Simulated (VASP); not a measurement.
# LiVO2 (R-3m) in VASP: a series of runs

One crystal, LiVO2, is run at these levels: PBE+U; tasks: single point.

All numbers are computed with VASP 6.6.1; they aren't measurements. Logs are shortened: lines on timing, memory, paths and dates and some standing lists are left out, and cuts for length are marked.

## Step 1: Starting point

It takes space group R-3m (No. 166, trigonal). The conventional cell has a = 2.837 Å, b = 2.837 Å, c = 14.773 Å, α = 90.00°, β = 90.00°, γ = 120.00°. Li (site symmetry -3m) has 6 O at 2.12 Å as nearest neighbours. Around V (site symmetry -3m) lie 6 O at 1.98 Å. O (site symmetry 3m) has 3 V at 1.98 Å and 3 Li at 2.12 Å as nearest neighbours.

## Step 2: Single point, PBE+U, collinear spin, typed start

File INCAR:

```
ALGO = Normal
EDIFF = 1E-6
ENCUT = 520
GGA = PE
ISIF = 2
ISMEAR = 0
ISPIN = 2
LASPH = True
LCHARG = True
LDAU = True
LDAUJ = 0 0 0
LDAUL = -1 2 -1
LDAUPRINT = 1
LDAUTYPE = 2
LDAUU = 0 7 0
LELF = True
LMAXMIX = 4
LORBIT = 11
LREAL = False
LVHAR = True
LWAVE = False
MAGMOM = 0 2 0 0
NBANDS = 26
NELM = 150
PREC = Accurate
SIGMA = 0.05
```

File KPOINTS:

```
k-points
0
Gamma
  8 8 8
```

File POSCAR:

```
LiVO2
1.0
    1.4186515200      0.8190588400      4.9244706700
   -1.4186515200      0.8190588400      4.9244706700
    0.0000000000     -1.6381176700      4.9244706700
Li V O
1 1 2
Direct
    0.0000000000      0.0000000000      0.0000000000
    0.5000000000      0.5000000000      0.5000000000
    0.2418000000      0.2418000000      0.2418000000
    0.7582000000      0.7582000000      0.7582000000
```

Potentials or basis: VASP PAW PBE potentials, release 64 (Li_sv, V_sv, O).

Command:

```sh
$ cat potpaw_PBE.64/Li_sv/POTCAR potpaw_PBE.64/V_sv/POTCAR potpaw_PBE.64/O/POTCAR > POTCAR
$ mpirun -np 1 vasp_std > vasp.out
```

OUTCAR:

```text
EDIFF = 1E-6
   ENCUT = 520
   GGA = PE
   ISIF = 2
   ISMEAR = 0
   ISPIN = 2
   LASPH = True
   LORBIT = 11
   LREAL = False
   NELM = 150
   PREC = Accurate

 ion  position               nearest neighbor table
   1  0.000  0.000  0.000-   4 2.12   3 2.12   4 2.12   4 2.12   3 2.12   3 2.12
   2  0.500  0.500  0.500-   3 1.98   4 1.98   3 1.98   3 1.98   4 1.98   4 1.98
   3  0.242  0.242  0.242-   2 1.98   2 1.98   2 1.98   1 2.12   1 2.12   1 2.12
   4  0.758  0.758  0.758-   2 1.98   2 1.98   2 1.98   1 2.12   1 2.12   1 2.12

  LATTYP: Found a trigonal (rhomboedric) cell.
 ALAT       =     5.1897823556
 COS(alpha) =     0.8505543905

  Lattice vectors:

 A1 = (   1.4186515200,   0.8190588400,   4.9244706700)
 A2 = (  -1.4186515200,   0.8190588400,   4.9244706700)
 A3 = (   0.0000000000,  -1.6381176700,   4.9244706700)

Analysis of symmetry for initial positions (statically):
=====================================================================
 Subroutine PRICEL returns:
 Original cell was already a primitive cell.

 Routine SETGRP: Setting up the symmetry group for a
 trigonal (rhombohedral) supercell.

 Subroutine GETGRP returns: Found 12 space group operations
 (whereof 12 operations were pure point group operations)
 out of a pool of 12 trial point group operations.

The static configuration has the point symmetry D_3d.

Analysis of symmetry for dynamics (positions and initial velocities):
=====================================================================
 Subroutine PRICEL returns:
 Original cell was already a primitive cell.

 Routine SETGRP: Setting up the symmetry group for a
 trigonal (rhombohedral) supercell.

 Subroutine GETGRP returns: Found 12 space group operations
 (whereof 12 operations were pure point group operations)
 out of a pool of 12 trial point group operations.

The dynamic configuration has the point symmetry D_3d.

Analysis of structural, dynamic, and magnetic symmetry:
=====================================================================
 Subroutine PRICEL returns:
 Original cell was already a primitive cell.

 Routine SETGRP: Setting up the symmetry group for a
 trigonal (rhombohedral) supercell.

 Subroutine GETGRP returns: Found 12 space group operations
 (whereof 12 operations were pure point group operations)
 out of a pool of 12 trial point group operations.

The overall configuration has the point symmetry D_3d.

 Subroutine INISYM returns: Found 12 space group operations
 (whereof 12 operations are pure point group operations),
 and found     1 'primitive' translations

----------------------------------------------------------------------------------------

                                     Primitive cell

  volume of cell :      34.3322

  direct lattice vectors                    reciprocal lattice vectors
     1.418651520  0.819058840  4.924470670     0.352447372  0.203485585  0.067689170
    -1.418651520  0.819058840  4.924470670    -0.352447372  0.203485585  0.067689170
     0.000000000 -1.638117670  4.924470670     0.000000000 -0.406971170  0.067689170

  length of vectors
     5.189782356  5.189782356  5.189782354     0.412561943  0.412561943  0.412561944

  position of ions in fractional coordinates (direct lattice)
     0.000000000  0.000000000  0.000000000
     0.500000000  0.500000000  0.500000000
     0.241800000  0.241800000  0.241800000
     0.758200000  0.758200000  0.758200000

  ion indices of the primitive-cell ions
   primitive index   ion index
                 1           1
                 2           2
                 3           3
[... 79 lines left out ...]
   ISIF   =      2    stress and relaxation
   ISYM   =      2    0-nonsym 1-usesym 2-fastsym
   POTIM  = 0.5000    time-step for ionic-motion
   TEBEG  =    0.0;   TEEND  =   0.0 temperature during run
   PSTRESS=    0.0 pullay stress
   NELECT =      28.0000    total number of electrons
   NUPDOWN=      -1.0000    fix difference up-down
   EMIN   =  10.00;   EMAX   =-10.00  energy-range for DOS
   EFERMI =   0.00;   METHOD = LEGACY
   ISMEAR =     0;   SIGMA  =   0.05  broadening in eV -4-tet -1-fermi 0-gaus
   EFERMI_NEDOS =   21; number of points for ismear=-14 and -15
   IALGO  =     38    algorithm
   IMIX   =      4    mixing-type and parameters
     AMIX     =   0.40;   BMIX     =  1.00
     AMIX_MAG =   1.60;   BMIX_MAG =  1.00
  volume/ion in A,a.u.               =       8.58        57.92
  Fermi-wavevector in a.u.,A,eV,Ry     =   1.529538  2.890408 31.830650  2.339487
  Thomas-Fermi vector in A             =   2.637145
   LORBIT       =     11    0 simple, 1 ext, 2 COOP (PROOUT), +10 PAW based schemes
 LDA+U is selected, type is set to LDAUTYPE =  2
   angular momentum for each species LDAUL =    -1    2   -1
   U (eV)           for each species LDAUU =   0.0  7.0  0.0
   J (eV)           for each species LDAUJ =   0.0  0.0  0.0
   GGA     = PE    functional components
   LHFCALC =     F    Hartree Fock is set to
   AEXX    =    0.0000 exact exchange contribution
   IVDW    =     0    specifies the selected vdW correction
   LEPSILON=     F    determine dielectric tensor
   LRPA    =     F    only Hartree local field effects (RPA)
 spin polarized calculation
 Gauss-broadening in eV      SIGMA  =   0.05
  energy-cutoff  :      520.00
  volume of cell :       34.33
 maximum number of plane-waves:       938
   NGX = 19   NGY = 19   NGZ = 19

atom =   2  type =  2  l = 2

 onsite density matrix

spin component  1

  0.6333  0.0000 -0.0000 -0.3524  0.0000
  0.0000  0.5501 -0.0000  0.0000 -0.3524
 -0.0000 -0.0000  0.0773 -0.0000 -0.0000
 -0.3524  0.0000 -0.0000  0.5501  0.0000
  0.0000 -0.3524 -0.0000  0.0000  0.6333

spin component  2

  0.1040 -0.0000 -0.0000  0.0729  0.0000
 -0.0000  0.1436 -0.0000 -0.0000  0.0729
 -0.0000 -0.0000  0.0545 -0.0000 -0.0000
  0.0729 -0.0000 -0.0000  0.1436  0.0000
  0.0000  0.0729 -0.0000  0.0000  0.1040

 occupancies and eigenvectors

  o =  0.0483  v =  0.0000  0.0000  0.0000  0.0000  0.0000 -0.7943  0.0000 -0.0000  0.6075  0.0000      0.0000  0.0000  0.0000  0.0000  0.0000  0.0000  0.0000  0.0000  0.0000  0.0000
  o =  0.0483  v =  0.0000  0.0000  0.0000  0.0000  0.0000  0.0000 -0.6075  0.0000 -0.0000  0.7943      0.0000  0.0000  0.0000  0.0000  0.0000  0.0000  0.0000  0.0000  0.0000  0.0000
  o =  0.0545  v =  0.0000  0.0000  0.0000  0.0000  0.0000  0.0000  0.0000  1.0000  0.0000 -0.0000      0.0000  0.0000  0.0000  0.0000  0.0000  0.0000  0.0000  0.0000  0.0000  0.0000
  o =  0.0773  v =  0.0000 -0.0000 -1.0000  0.0000 -0.0000  0.0000  0.0000  0.0000  0.0000  0.0000      0.0000  0.0000  0.0000  0.0000  0.0000  0.0000  0.0000  0.0000  0.0000  0.0000
  o =  0.1993  v =  0.0000  0.0000  0.0000  0.0000  0.0000  0.0000 -0.7943  0.0000  0.0000 -0.6075      0.0000  0.0000  0.0000  0.0000  0.0000  0.0000  0.0000  0.0000  0.0000  0.0000
  o =  0.1993  v =  0.0000  0.0000  0.0000  0.0000  0.0000  0.6075  0.0000 -0.0000  0.7943  0.0000      0.0000  0.0000  0.0000  0.0000  0.0000  0.0000  0.0000  0.0000  0.0000  0.0000
  o =  0.2368  v =  0.0000  0.7474 -0.0000  0.0000  0.6644  0.0000  0.0000  0.0000  0.0000  0.0000      0.0000  0.0000  0.0000  0.0000  0.0000  0.0000  0.0000  0.0000  0.0000  0.0000
  o =  0.2368  v = -0.6644  0.0000 -0.0000 -0.7474  0.0000  0.0000  0.0000  0.0000  0.0000  0.0000      0.0000  0.0000  0.0000  0.0000  0.0000  0.0000  0.0000  0.0000  0.0000  0.0000
  o =  0.9466  v = -0.7474  0.0000  0.0000  0.6644 -0.0000  0.0000  0.0000  0.0000  0.0000  0.0000      0.0000  0.0000  0.0000  0.0000  0.0000  0.0000  0.0000  0.0000  0.0000  0.0000
  o =  0.9466  v =  0.0000 -0.6644  0.0000  0.0000  0.7474  0.0000  0.0000  0.0000  0.0000  0.0000      0.0000  0.0000  0.0000  0.0000  0.0000  0.0000  0.0000  0.0000  0.0000  0.0000

 number of electron      27.9999998 magnetization       1.9999736

 Free energy of the ion-electron system (eV)
  ---------------------------------------------------
  ext. energy  EPLUGINS =         0.00000000
  ---------------------------------------------------
  free energy    TOTEN  =       -25.31629748 eV

  energy without entropy =      -25.31629748  energy(sigma->0) =      -25.31629748

 E-fermi :   5.9773     XC(G=0): -11.7115

 val. band max:        5.6994414897   @ k =  -0.2500   0.2500   0.0000
 cond. band min:       9.7132036798   @ k =   0.5000   0.5000  -0.0000
 fundamental gap:      4.0137621900
 Fermi energy:         5.9773250082

 spin component 1

 k-point     1 :       0.0000    0.0000    0.0000
  band No.  band energies     occupation
      1     -58.4927      1.00000
      2     -37.8968      1.00000
      3     -32.5844      1.00000
      4     -32.0424      1.00000
      5     -32.0424      1.00000
      6     -12.7374      1.00000
[... 1385 lines left out ...]
     25      24.3808      0.00000
     26      26.2454      0.00000

 [... further k-points ...]

------------------------ aborting loop because EDIFF is reached ----------------------------------------

  FORCE on cell =-STRESS in cart. coord.  units (eV):
  Direction    XX          YY          ZZ          XY          YZ          ZX
  --------------------------------------------------------------------------------------
  -------------------------------------------------------------------------------------
  Total        8.4463123      8.4463123      4.0424682      0.0000000      0.0000000      0.0000000
  in kB      394.1632063    394.1632061    188.6494555      0.0000000      0.0000001      0.0000000
  external PRESSURE =     325.6586226 kB  Pullay stress =       0.0000000 kB

 VOLUME and BASIS-vectors are now :
 -----------------------------------------------------------------------------
  energy-cutoff  :      520.00
  volume of cell :       34.33
      direct lattice vectors                 reciprocal lattice vectors
     1.418651520  0.819058840  4.924470670     0.352447372  0.203485585  0.067689170
    -1.418651520  0.819058840  4.924470670    -0.352447372  0.203485585  0.067689170
     0.000000000 -1.638117670  4.924470670     0.000000000 -0.406971170  0.067689170

 POSITION                                       TOTAL-FORCE (eV/Angst)
 -----------------------------------------------------------------------------------
      0.00000      0.00000      0.00000        -0.000000      0.000000     -0.000000
      0.00000      0.00000      7.38671         0.000000     -0.000000      0.000000
      0.00000      0.00000      3.57221        -0.000000      0.000000      1.892646
      0.00000      0.00000     11.20120        -0.000000     -0.000000     -1.892646
 -----------------------------------------------------------------------------------
    total drift:                               -0.000000      0.000000     -0.000000

  FREE ENERGIE OF THE ION-ELECTRON SYSTEM (eV)
  ---------------------------------------------------
  free  energy   TOTEN  =       -25.3162974762 eV

  energy  without entropy=      -25.3162974762  energy(sigma->0) =      -25.31629748

 total charge

# of ion       s       p       d       tot
------------------------------------------
    1        2.017   0.052   0.000   2.069
    2        2.270   6.316   2.962  11.548
    3        1.556   3.579   0.000   5.134
    4        1.556   3.579   0.000   5.134
--------------------------------------------------
tot          7.399  13.525   2.962  23.886

 magnetization (x)

# of ion       s       p       d       tot
------------------------------------------
    1        0.000  -0.001   0.000  -0.001
    2        0.018   0.016   1.888   1.921
    3       -0.001   0.006   0.000   0.005
    4       -0.001   0.006   0.000   0.005
--------------------------------------------------
tot          0.015   0.028   1.888   1.931
```

It took 5.8 min on 1 thread of Intel Xeon Platinum 8488C (Sapphire Rapids), shared host; peak memory 0.34 GiB.

Results:

| Item | Value |
| --- | --- |
| Free energy | -25.3163 eV |
| Largest force | 1.893 eV/Å |
| Band gap on the k mesh | 4.01 eV, indirect (least direct gap 4.30 eV) |
| Net moment | 2.00 μB per cell |
| Site moments | Li -0.00; V +1.92; O +0.01 μB |
| Valence electrons inside the program's atomic spheres | Li 2.07; V 11.55; O 5.13 |

Forces in eV/Å, atoms in the order of the input:
```
Li   0.000  0.000  0.000
V    0.000  0.000  0.000
O    0.000  0.000  1.893
O    0.000  0.000 -1.893
```

Eigenvalues of the final occupation matrices:
| site | spin | trace | eigenvalues |
| --- | --- | --- | --- |
| site 2 d | 1 | 2.44 | 0.08 0.24 0.24 0.95 0.95 |
| site 2 d | 2 | 0.55 | 0.05 0.05 0.05 0.20 0.20 |

Caveat: the cutoff is under 1.25 times the usual one of these potentials, so pressure, stress and relaxed cells hold a basis-set (Pulay) error; the pressure on the cell as given is tens of GPa; forces of over 1 eV/Å show positions far from the minimum, so gaps and moduli don't describe the material at rest. The state reached can hang on the start; a lower one may exist.

(Part 1 of 2 ends here.)
